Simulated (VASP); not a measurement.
# Co3Ir (Pm-3m) in VASP: notebook, part 2 of 2

VASP 6.6.1. Earlier steps stand in the parts before.

## Step 3: Single point, r2SCAN, collinear spin, ferromagnetic start

This run uses another cell than the first one, of 12.04 Å³/atom.

The input, POSCAR:

```
Co3Ir
1.0
    3.6381622580      0.0000000000      0.0000000000
    0.0000000000      3.6381622580      0.0000000000
    0.0000000000      0.0000000000      3.6381622580
Co Ir
3 1
Direct
    0.0000000000      0.5000000000      0.5000000000
    0.5000000000      0.0000000000      0.5000000000
    0.5000000000      0.5000000000      0.0000000000
    0.0000000000      0.0000000000      0.0000000000
```

The input, INCAR.step1:

```
ALGO = Normal
EDIFF = 1E-5
ENCUT = 660
GGA = PE
GGA_COMPAT = F
ISMEAR = 0
ISPIN = 2
LASPH = T
LCHARG = F
LMAXMIX = 4
LREAL = F
LWAVE = T
MAGMOM = 2.31 2.31 2.31 0.91
NBANDS = 30
NELM = 200
PREC = Accurate
SIGMA = 0.1
```

The input, INCAR.step2:

```
ALGO = Normal
EDIFF = 1E-6
ENCUT = 660
GGA_COMPAT = F
ISIF = 2
ISMEAR = 0
ISPIN = 2
ISTART = 1
LASPH = T
LCHARG = F
LMAXMIX = 4
LMIXTAU = T
LORBIT = 11
LREAL = F
LWAVE = F
MAGMOM = 2.31 2.31 2.31 0.91
METAGGA = R2SCAN
NBANDS = 30
NELM = 200
PREC = Accurate
SIGMA = 0.1
```

The input, KPOINTS:

```
k-points
0
Gamma
  6 6 6
```

Potentials or basis: VASP PAW PBE potentials, release 64 (Co, Ir).

Command:

```bash
$ cat potpaw_PBE.64/Co/POTCAR potpaw_PBE.64/Ir/POTCAR > POTCAR
$ cp INCAR.step1 INCAR
$ mpirun -np 1 vasp_std > vasp.out
$ cp INCAR.step2 INCAR
$ mpirun -np 1 vasp_std > vasp.out
```

OUTCAR:

```text
EDIFF = 1E-6
   ENCUT = 660
   ISIF = 2
   ISMEAR = 0
   ISPIN = 2
   ISTART = 1
   LASPH = T
   LORBIT = 11
   LREAL = F
   METAGGA = R2SCAN
   NELM = 200
   PREC = Accurate

 ion  position               nearest neighbor table
   1  0.000  0.500  0.500-   2 2.57   3 2.57   4 2.57   3 2.57   4 2.57   2 2.57   4 2.57   4 2.57
                             2 2.57   3 2.57   3 2.57   2 2.57
   2  0.500  0.000  0.500-   1 2.57   3 2.57   4 2.57   3 2.57   4 2.57   1 2.57   3 2.57   3 2.57
                             1 2.57   4 2.57   4 2.57   1 2.57
[... 1547 lines left out ...]
      direct lattice vectors                 reciprocal lattice vectors
     3.638162258  0.000000000  0.000000000     0.274864046  0.000000000  0.000000000
     0.000000000  3.638162258  0.000000000     0.000000000  0.274864046  0.000000000
     0.000000000  0.000000000  3.638162258     0.000000000  0.000000000  0.274864046

 POSITION                                       TOTAL-FORCE (eV/Angst)
 -----------------------------------------------------------------------------------
      0.00000      1.81908      1.81908         0.000000      0.000000      0.000000
      1.81908      0.00000      1.81908         0.000000      0.000000      0.000000
      1.81908      1.81908      0.00000         0.000000      0.000000      0.000000
      0.00000      0.00000      0.00000         0.000000      0.000000      0.000000
 -----------------------------------------------------------------------------------
    total drift:                                0.000000      0.000000     -0.000000

  FREE ENERGIE OF THE ION-ELECTRON SYSTEM (eV)
  ---------------------------------------------------
  free  energy   TOTEN  =       -92.0582113673 eV

  energy  without entropy=      -92.0480996224  energy(sigma->0) =      -92.05315549

 total charge

# of ion       s       p       d       tot
------------------------------------------
    1        0.487   0.554   7.160   8.201
    2        0.487   0.554   7.160   8.201
    3        0.487   0.554   7.160   8.201
    4        0.722   0.693   7.056   8.472
--------------------------------------------------
tot          2.184   2.355  28.536  33.075

 magnetization (x)

# of ion       s       p       d       tot
------------------------------------------
    1        0.010  -0.028   2.122   2.103
    2        0.010  -0.028   2.122   2.103
    3        0.010  -0.028   2.122   2.103
    4       -0.005  -0.058   0.930   0.866
--------------------------------------------------
tot          0.024  -0.144   7.295   7.175
```

OUTCAR.step1:

```text
EDIFF = 1E-5
   ENCUT = 660
   GGA = PE
   ISMEAR = 0
[... 1565 lines left out ...]
      0.00000      1.81908      1.81908         0.000000      0.000000      0.000000
      1.81908      0.00000      1.81908         0.000000      0.000000      0.000000
      1.81908      1.81908      0.00000         0.000000      0.000000      0.000000
      0.00000      0.00000      0.00000         0.000000      0.000000      0.000000
 -----------------------------------------------------------------------------------
    total drift:                                0.000000      0.000000     -0.000000

  FREE ENERGIE OF THE ION-ELECTRON SYSTEM (eV)
  ---------------------------------------------------
  free  energy   TOTEN  =       -29.7682061112 eV

  energy  without entropy=      -29.7341052825  energy(sigma->0) =      -29.75115570
```

OSZICAR.step1:

```text
N       E                     dE             d eps       ncg     rms          rms(c)
DAV:   1     0.287192032346E+03    0.28719E+03   -0.18318E+04  2432   0.179E+03
DAV:   2    -0.137909455412E+02   -0.30098E+03   -0.27650E+03  2400   0.353E+02
DAV:   3    -0.332666677841E+02   -0.19476E+02   -0.18108E+02  2628   0.114E+02
DAV:   4    -0.335935734347E+02   -0.32691E+00   -0.32625E+00  2810   0.144E+01
DAV:   5    -0.336050145498E+02   -0.11441E-01   -0.11440E-01  3492   0.203E+00    0.240E+01
DAV:   6    -0.390456624748E+02   -0.54406E+01   -0.37573E+01  2694   0.106E+02    0.360E+01
DAV:   7    -0.299728779110E+02    0.90728E+01   -0.37242E+01  2956   0.651E+01    0.624E+00
DAV:   8    -0.298425265416E+02    0.13035E+00   -0.10293E+00  2624   0.915E+00    0.383E+00
DAV:   9    -0.297925730936E+02    0.49953E-01   -0.81488E-02  3064   0.228E+00    0.200E+00
DAV:  10    -0.297680385554E+02    0.24535E-01   -0.30053E-02  3724   0.259E+00    0.523E-01
DAV:  11    -0.297683140222E+02   -0.27547E-03   -0.59442E-03  2604   0.825E-01    0.260E-01
DAV:  12    -0.297682290560E+02    0.84966E-04   -0.26133E-04  3402   0.150E-01    0.169E-01
DAV:  13    -0.297682093682E+02    0.19688E-04   -0.64814E-05  2766   0.950E-02    0.672E-02
DAV:  14    -0.297682061112E+02    0.32570E-05   -0.13333E-05  1812   0.546E-02
   1 F= -.29768206E+02 E0= -.29751156E+02  d E =-.341008E-01  mag=     4.9633
```

It took 10 min on 1 thread of Intel Xeon 8259CL, shared host; peak memory 0.24 GiB.

Results:

| Property | Result |
| --- | --- |
| Free energy | -92.0582 eV |
| Pressure | 0.4 GPa |
| Net moment | 7.01 μB per cell |
| Site moments | Co +2.10; Ir +0.87 μB |
| Valence electrons inside the program's atomic spheres | Co 8.20; Ir 8.47 |

Levels at points of the mesh, in eV from the Fermi level:
Spin up:
```tsv
k point	band 19	band 20	band 21	band 22	band 23	band 24	band 25	band 26
(0.00, 0.00, 0.00)	0.07	0.07	0.07	2.20	2.20	2.20	8.24	10.99
(0.50, 0.00, 0.00)	-1.79	-1.71	-1.71	0.00	7.56	7.56	8.79	8.79
(0.50, 0.50, 0.00)	-1.81	-1.81	-0.09	-0.09	1.13	2.40	10.32	11.57
(0.50, 0.50, 0.50)	-0.75	-0.53	-0.53	-0.44	-0.44	-0.44	4.57	7.17
```
Spin down:
```
           k point  band 11  band 12  band 13  band 14  band 15  band 16  band 17  band 18  band 19  band 20
(0.00, 0.00, 0.00)     0.86     0.86     0.91     0.91     0.91     1.76     1.80     1.80     1.80     2.02
(0.50, 0.00, 0.00)    -1.17    -0.51    -0.51    -0.38    -0.38    -0.14     0.55     0.62     0.91     1.25
(0.50, 0.50, 0.00)    -1.43    -1.43    -0.92    -0.40    -0.13     0.04     0.04     0.26     0.26     0.33
(0.50, 0.50, 0.50)    -0.95    -0.95    -0.95    -0.63    -0.63    -0.63     1.25     1.25     1.25     1.31
```

Caveat: the PAW data sets were made with another functional, which shifts forces and pressure a little; spin-orbit coupling is left out, which moves the levels of the heavy elements.
